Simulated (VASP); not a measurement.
# BePd (R-3m) in VASP: further runs, part 2 of 2

VASP 6.6.1.

## 3. Single point, PBEsol

Input file INCAR:

```
SYSTEM = BePd
PREC     = Accurate       ! precision mode
ENCUT    = 520            ! plane-wave cutoff, eV
EDIFF    = 1E-7           ! SCF threshold, eV
ISMEAR   = 0              ! smearing method
SIGMA    = 0.15           ! smearing width, eV
LREAL    = .False.        ! projectors in reciprocal space
LASPH    = .True.         ! aspherical terms in the spheres
NELM     = 80             ! most SCF steps
ALGO     = Fast           ! electronic algorithm
ISIF     = 2              ! what is computed and relaxed
LWAVE    = .False.        ! write WAVECAR
LCHARG   = .True.         ! write CHGCAR
GGA      = PS             ! functional
LELF     = .True.         ! ELF
LVHAR    = .True.       
NBANDS   = 13             ! bands
```

Input file KPOINTS:

```
Automatic mesh
0
Gamma
  18 18 18
  0 0 0
```

Input file POSCAR:

```
BePd
1.0
    2.8483825648     -0.3048084663     -0.3048084663
   -0.3048084663      2.8483825648     -0.3048084663
   -0.3048084663     -0.3048084663      2.8483825648
Be Pd
1 1
Direct
    0.0000000000      0.0000000000      0.0000000000
    0.5000000000      0.5000000000      0.5000000000
```

Potentials or basis: VASP PAW PBE potentials, release 64 (Be, Pd).

Command:

```
> cat potpaw_PBE.64/Be/POTCAR potpaw_PBE.64/Pd/POTCAR > POTCAR
> mpirun -np 1 vasp_std > vasp.out
```

OUTCAR:

```text
SYSTEM = BePd
   PREC = Accurate
   ENCUT = 520
   EDIFF = 1E-7
   ISMEAR = 0
   LREAL = .False.
   LASPH = .True.
   NELM = 80
   ISIF = 2
   GGA = PS

 ion  position               nearest neighbor table
   1  0.000  0.000  0.000-   2 1.94   2 1.94   2 2.65   2 2.65   2 2.65   2 2.65   2 2.65   2 2.65

   2  0.500  0.500  0.500-   1 1.94   1 1.94   1 2.65   1 2.65   1 2.65   1 2.65   1 2.65   1 2.65

  LATTYP: Found a trigonal (rhomboedric) cell.
 ALAT       =     2.8808157938
 COS(alpha) =    -0.1980352222

  Lattice vectors:

 A1 = (   2.8483825648,  -0.3048084663,  -0.3048084663)
 A2 = (  -0.3048084663,   2.8483825648,  -0.3048084663)
 A3 = (  -0.3048084663,  -0.3048084663,   2.8483825648)

Analysis of symmetry for initial positions (statically):
=====================================================================
 Subroutine PRICEL returns:
 Original cell was already a primitive cell.

 Routine SETGRP: Setting up the symmetry group for a
 trigonal (rhombohedral) supercell.

 Subroutine GETGRP returns: Found 12 space group operations
 (whereof 12 operations were pure point group operations)
 out of a pool of 12 trial point group operations.

The static configuration has the point symmetry D_3d.

Analysis of symmetry for dynamics (positions and initial velocities):
=====================================================================
 Subroutine PRICEL returns:
 Original cell was already a primitive cell.

 Routine SETGRP: Setting up the symmetry group for a
 trigonal (rhombohedral) supercell.

 Subroutine GETGRP returns: Found 12 space group operations
 (whereof 12 operations were pure point group operations)
 out of a pool of 12 trial point group operations.

The dynamic configuration has the point symmetry D_3d.

 Subroutine INISYM returns: Found 12 space group operations
 (whereof 12 operations are pure point group operations),
 and found     1 'primitive' translations

----------------------------------------------------------------------------------------

                                     Primitive cell

  volume of cell :      22.2592

  direct lattice vectors                    reciprocal lattice vectors
[... 121 lines left out ...]
  energy-cutoff  :      520.00
  volume of cell :       22.26
 maximum number of plane-waves:       629
 NGX is ok and might be reduce to    24
   NGX = 11   NGY = 11   NGZ = 11

 number of electron      11.9999999 magnetization

 Free energy of the ion-electron system (eV)
  ---------------------------------------------------
  ext. energy  EPLUGINS =         0.00000000
  ---------------------------------------------------
  free energy    TOTEN  =        -9.75572958 eV

  energy without entropy =       -9.74678413  energy(sigma->0) =       -9.75125686

 E-fermi :   9.9284     XC(G=0): -12.4381

 val. band max:        9.9271802603   @ k =  -0.4444   0.3889   0.3333
 cond. band min:       9.9291280223   @ k =   0.5000   0.3333   0.0556
 fundamental gap:      0.0019477620
 Fermi energy:         9.9283722355

 k-point     1 :       0.0000    0.0000    0.0000
  band No.  band energies     occupation
      1       0.1727      2.00000
      2       4.4423      2.00000
      3       4.4423      2.00000
      4       5.9300      2.00000
      5       7.1947      2.00000
      6       7.1947      2.00000
      7      14.8586      0.00000
      8      15.8218      0.00000
      9      15.8218      0.00000
     10      25.1898      0.00000
     11      25.1898      0.00000
     12      27.9072      0.00000
     13      28.3292      0.00000
[... 354 lines left out ...]
  band No.  band energies     occupation
      1       1.0391      2.00000
      2       4.5043      2.00000
      3       4.6184      2.00000
      4       5.6135      2.00000
      5       6.7968      2.00000
      6       7.0823      2.00000
      7      13.1264      0.00000
      8      16.7585      0.00000
      9      17.2084      0.00000
     10      22.5224      0.00000
     11      24.3280      0.00000
     12      26.7798      0.00000
     13      28.1563      0.00000

 [... further k-points ...]

------------------------ aborting loop because EDIFF is reached ----------------------------------------

  FORCE on cell =-STRESS in cart. coord.  units (eV):
  Direction    XX          YY          ZZ          XY          YZ          ZX
  --------------------------------------------------------------------------------------
  -------------------------------------------------------------------------------------
  Total        2.6853756      2.6853756      2.6853756      5.0052633      5.0052633      5.0052633
  in kB      193.2886831    193.2886831    193.2886831    360.2701765    360.2701765    360.2701765
  external PRESSURE =     193.2886831 kB  Pullay stress =       0.0000000 kB

 VOLUME and BASIS-vectors are now :
 -----------------------------------------------------------------------------
  energy-cutoff  :      520.00
  volume of cell :       22.26
      direct lattice vectors                 reciprocal lattice vectors
     2.848382565 -0.304808466 -0.304808466     0.360317603  0.043178556  0.043178556
    -0.304808466  2.848382565 -0.304808466     0.043178556  0.360317603  0.043178556
    -0.304808466 -0.304808466  2.848382565     0.043178556  0.043178556  0.360317603

 POSITION                                       TOTAL-FORCE (eV/Angst)
 -----------------------------------------------------------------------------------
      0.00000      0.00000      0.00000         0.000000     -0.000000      0.000000
      1.11938      1.11938      1.11938        -0.000000      0.000000     -0.000000
 -----------------------------------------------------------------------------------
    total drift:                                0.000000     -0.000000     -0.000000

  FREE ENERGIE OF THE ION-ELECTRON SYSTEM (eV)
  ---------------------------------------------------
  free  energy   TOTEN  =        -9.7557295784 eV

  energy  without entropy=       -9.7467841318  energy(sigma->0) =       -9.75125686
```

OSZICAR:

```text
N       E                     dE             d eps       ncg     rms          rms(c)
DAV:   1     0.489878785382E+02    0.48988E+02   -0.63157E+03 15224   0.876E+02
DAV:   2    -0.949726065753E+01   -0.58485E+02   -0.54853E+02 17805   0.188E+02
DAV:   3    -0.105270905024E+02   -0.10298E+01   -0.10274E+01 18815   0.254E+01
DAV:   4    -0.105337356021E+02   -0.66451E-02   -0.66444E-02 18243   0.231E+00
DAV:   5    -0.105338749418E+02   -0.13934E-03   -0.13934E-03 19032   0.326E-01    0.102E+01
RMM:   6    -0.984938962506E+01    0.68449E+00   -0.16700E+00 15215   0.101E+01    0.295E+00
RMM:   7    -0.977252124909E+01    0.76868E-01   -0.11654E-01 16009   0.276E+00    0.191E+00
RMM:   8    -0.975630862838E+01    0.16213E-01   -0.34081E-03 17339   0.524E-01    0.394E-01
RMM:   9    -0.975574767466E+01    0.56095E-03   -0.70047E-04 18662   0.205E-01    0.725E-02
RMM:  10    -0.975572523850E+01    0.22436E-04   -0.14746E-04 19530   0.836E-02    0.190E-02
RMM:  11    -0.975573021963E+01   -0.49811E-05   -0.50757E-05 20690   0.443E-02    0.188E-02
RMM:  12    -0.975572935633E+01    0.86330E-06   -0.75107E-06 20455   0.182E-02    0.365E-03
RMM:  13    -0.975572956371E+01   -0.20738E-06   -0.15129E-06 19532   0.696E-03    0.362E-03
RMM:  14    -0.975572957839E+01   -0.14674E-07   -0.89485E-08 13421   0.219E-03
   1 F= -.97557296E+01 E0= -.97512569E+01  d E =-.894545E-02
```

Wall time 2.6 min (1 thread of Intel Xeon 8259CL, shared host); peak memory 0.3 GiB.

What came out:

```yaml
Free_energy: -9.7557 eV
Pressure: 19.3 GPa
Band_gap_on_the_k_mesh: zero (bands 6 and 7 overlap by 3.80 eV)
```

Stress tensor (GPa, compression positive):
```
19.33 36.03 36.03
36.03 19.33 36.03
36.03 36.03 19.33
```

Caveat: the cell stands under pressure; the PAW data sets were made with another functional, which shifts forces and pressure a little.

## 4. Single point, PBEsol

Input file INCAR:

```
SYSTEM = BePd
ALGO = Fast
EDIFF = 1E-6
ENCUT = 520
GGA = PS
ISIF = 2
ISMEAR = 0
LASPH = .True.
LCHARG = .False.
LREAL = .False.
LWAVE = .False.
NBANDS = 13
NELM = 100
PREC = Accurate
SIGMA = 0.15
```

Input file KPOINTS:

```
k-points
0
Gamma
  18 18 18
  0 0 0
```

Input file POSCAR:

```
BePd
1.0
    2.8514328738      0.3428409027      0.3428409027
    0.3428409027      2.8514328738      0.3428409027
    0.3428409027      0.3428409027      2.8514328738
Be Pd
1 1
Direct
    0.0000000000      0.0000000000      0.0000000000
    0.5000000000      0.5000000000      0.5000000000
```

Potentials or basis: VASP PAW PBE potentials, release 64 (Be, Pd).

Command:

```
> cat potpaw_PBE.64/Be/POTCAR potpaw_PBE.64/Pd/POTCAR > POTCAR
> mpirun -np 1 vasp_std > vasp.out
```

OUTCAR:

```text
SYSTEM = BePd
   EDIFF = 1E-6
   ENCUT = 520
   GGA = PS
   ISIF = 2
   ISMEAR = 0
   LASPH = .True.
   LREAL = .False.
   NELM = 100
   PREC = Accurate

 ion  position               nearest neighbor table
   1  0.000  0.000  0.000-   2 2.29   2 2.29   2 2.29   2 2.29   2 2.29   2 2.29
   2  0.500  0.500  0.500-   1 2.29   1 2.29   1 2.29   1 2.29   1 2.29   1 2.29

  LATTYP: Found a trigonal (rhomboedric) cell.
 ALAT       =     2.8923604898
 COS(alpha) =     0.2477620922

  Lattice vectors:

 A1 = (   2.8514328738,   0.3428409027,   0.3428409027)
 A2 = (   0.3428409027,   2.8514328738,   0.3428409027)
 A3 = (   0.3428409027,   0.3428409027,   2.8514328738)

Analysis of symmetry for initial positions (statically):
=====================================================================
 Subroutine PRICEL returns:
 Original cell was already a primitive cell.

 Routine SETGRP: Setting up the symmetry group for a
 trigonal (rhombohedral) supercell.

 Subroutine GETGRP returns: Found 12 space group operations
 (whereof 12 operations were pure point group operations)
 out of a pool of 12 trial point group operations.

[... 178 lines left out ...]
      6       7.1221      2.00000
      7      14.9176      0.00000
      8      14.9176      0.00000
      9      16.6397      0.00000
     10      25.3029      0.00000
     11      25.3029      0.00000
     12      26.2008      0.00000
     13      27.8509      0.00000
[... 354 lines left out ...]
  band No.  band energies     occupation
      1       1.2076      2.00000
      2       4.5892      2.00000
      3       4.7176      2.00000
      4       6.1878      2.00000
      5       6.4286      2.00000
      6       7.0364      2.00000
      7      12.8578      0.00000
      8      16.2864      0.00000
      9      17.6110      0.00000
     10      23.4020      0.00000
     11      24.4888      0.00000
     12      27.0916      0.00000
     13      27.8941      0.00000

 [... further k-points ...]

------------------------ aborting loop because EDIFF is reached ----------------------------------------

  FORCE on cell =-STRESS in cart. coord.  units (eV):
  Direction    XX          YY          ZZ          XY          YZ          ZX
  --------------------------------------------------------------------------------------
  -------------------------------------------------------------------------------------
  Total        0.8459609      0.8459609      0.8459609     -0.9606776     -0.9606776     -0.9606776
  in kB       60.8908021     60.8908021     60.8908021    -69.1479072    -69.1479072    -69.1479072
  external PRESSURE =      60.8908021 kB  Pullay stress =       0.0000000 kB

 VOLUME and BASIS-vectors are now :
 -----------------------------------------------------------------------------
  energy-cutoff  :      520.00
  volume of cell :       22.26
      direct lattice vectors                 reciprocal lattice vectors
     2.851432874  0.342840903  0.342840903     0.359992098 -0.038637895 -0.038637895
     0.342840903  2.851432874  0.342840903    -0.038637895  0.359992098 -0.038637895
     0.342840903  0.342840903  2.851432874    -0.038637895 -0.038637895  0.359992098

 POSITION                                       TOTAL-FORCE (eV/Angst)
 -----------------------------------------------------------------------------------
      0.00000      0.00000      0.00000        -0.000000      0.000000     -0.000000
      1.76856      1.76856      1.76856         0.000000     -0.000000      0.000000
 -----------------------------------------------------------------------------------
    total drift:                               -0.000000     -0.000000     -0.000000

  FREE ENERGIE OF THE ION-ELECTRON SYSTEM (eV)
  ---------------------------------------------------
  free  energy   TOTEN  =       -10.7012103859 eV

  energy  without entropy=      -10.6912165622  energy(sigma->0) =      -10.69621347
```

It took 2.1 min on 1 thread of Intel Xeon 8259CL, shared host; peak memory 0.3 GiB.

Results:

```yaml
Free_energy: -10.7012 eV
Pressure: 6.1 GPa
Band_gap_on_the_k_mesh: zero (bands 6 and 7 overlap by 2.08 eV)
```

Caveat: the cell stands under pressure; the PAW data sets were made with another functional, which shifts forces and pressure a little.

## 5. Overview

| cell | further INCAR settings | gap on the mesh (eV) | pressure (GPa) |
| --- | --- | --- | --- |
| a = 3.069 Å, angles 109.5°, 2 atoms | ALGO = Fast; EDIFF = 1e-06; NBANDS = 13 | none | 102.3 |
| a = 2.881 Å, angles 101.4°, 2 atoms | ALGO = Fast; EDIFF = 1e-07; NBANDS = 13 | none | 19.3 |
| a = 2.892 Å, angles 75.7°, 2 atoms | ALGO = Fast; EDIFF = 1e-06; NBANDS = 13 | none | 6.1 |

Alike in all rows: task single point; level PBEsol; potentials or basis VASP PAW PBE potentials, release 64 (Be, Pd); no spin polarisation; k mesh 18 × 18 × 18; cutoff (eV) 520; smearing gaussian 0.15 eV.

Caveats: the cell stands under pressure; the PAW data sets were made with another functional, which shifts forces and pressure a little; atoms lie so close that the PAW spheres overlap strongly, which falsifies energies and pressures (at least some runs).

Absolute energies hang on the potentials; compare differences alone.
